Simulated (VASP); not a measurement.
Input:

```yaml
crystal:
  lattice:
    - [0.00000, 3.28971, 3.28971]
    - [3.28971, 0.00000, 3.28971]
    - [3.28971, 3.28971, 0.00000]
  atoms:
    - { symbol: Ba, position: [0.00000, 0.00000, 0.00000] }
    - { symbol: Se, position: [0.50000, 0.50000, 0.50000] }
```

These are PBEsol GGA, VASP's PBE PAW potentials (set 64) (plane waves; VASP) values and carry that method's errors. Numerical set-up: 520 eV cut-off, Gaussian smearing of 0.050 eV, potentials Ba_sv Se.

Unless said otherwise, spin-orbit coupling is left out, though it shifts the bands of the heavy elements here.

Question: Give the energies of bands 6 to 11 at the high-symmetry points, in eV from the valence-band maximum.

Answer: 
```json
[
 {"band": "6", "Γ": "0.00", "X": "-0.78", "U": "-1.12", "L": "-2.15", "W": "-1.23"},
 {"band": "7", "Γ": "0.00", "X": "-0.23", "U": "-0.77", "L": "-1.15", "W": "-0.69"},
 {"band": "8", "Γ": "0.00", "X": "-0.23", "U": "-0.70", "L": "-1.15", "W": "-0.69"},
 {"band": "9", "Γ": "2.91", "X": "1.77", "U": "2.94", "L": "4.94", "W": "3.94"},
 {"band": "10", "Γ": "3.45", "X": "5.34", "U": "5.58", "L": "5.28", "W": "3.94"},
 {"band": "11", "Γ": "3.45", "X": "5.42", "U": "5.99", "L": "5.76", "W": "5.72"}
]
```

The gap is indirect, 1.77 eV, from the valence maximum at Γ to the conduction minimum at X.

Measured: gap 3.42 eV at 2 K (computed value off by -1.65 eV), as given by V. V. Sobolev et al., Journal of Applied Spectroscopy (2017), doi:10.1007/s10812-017-0427-1.

The compound is BaSe in the rock salt structure. It was relaxed first.
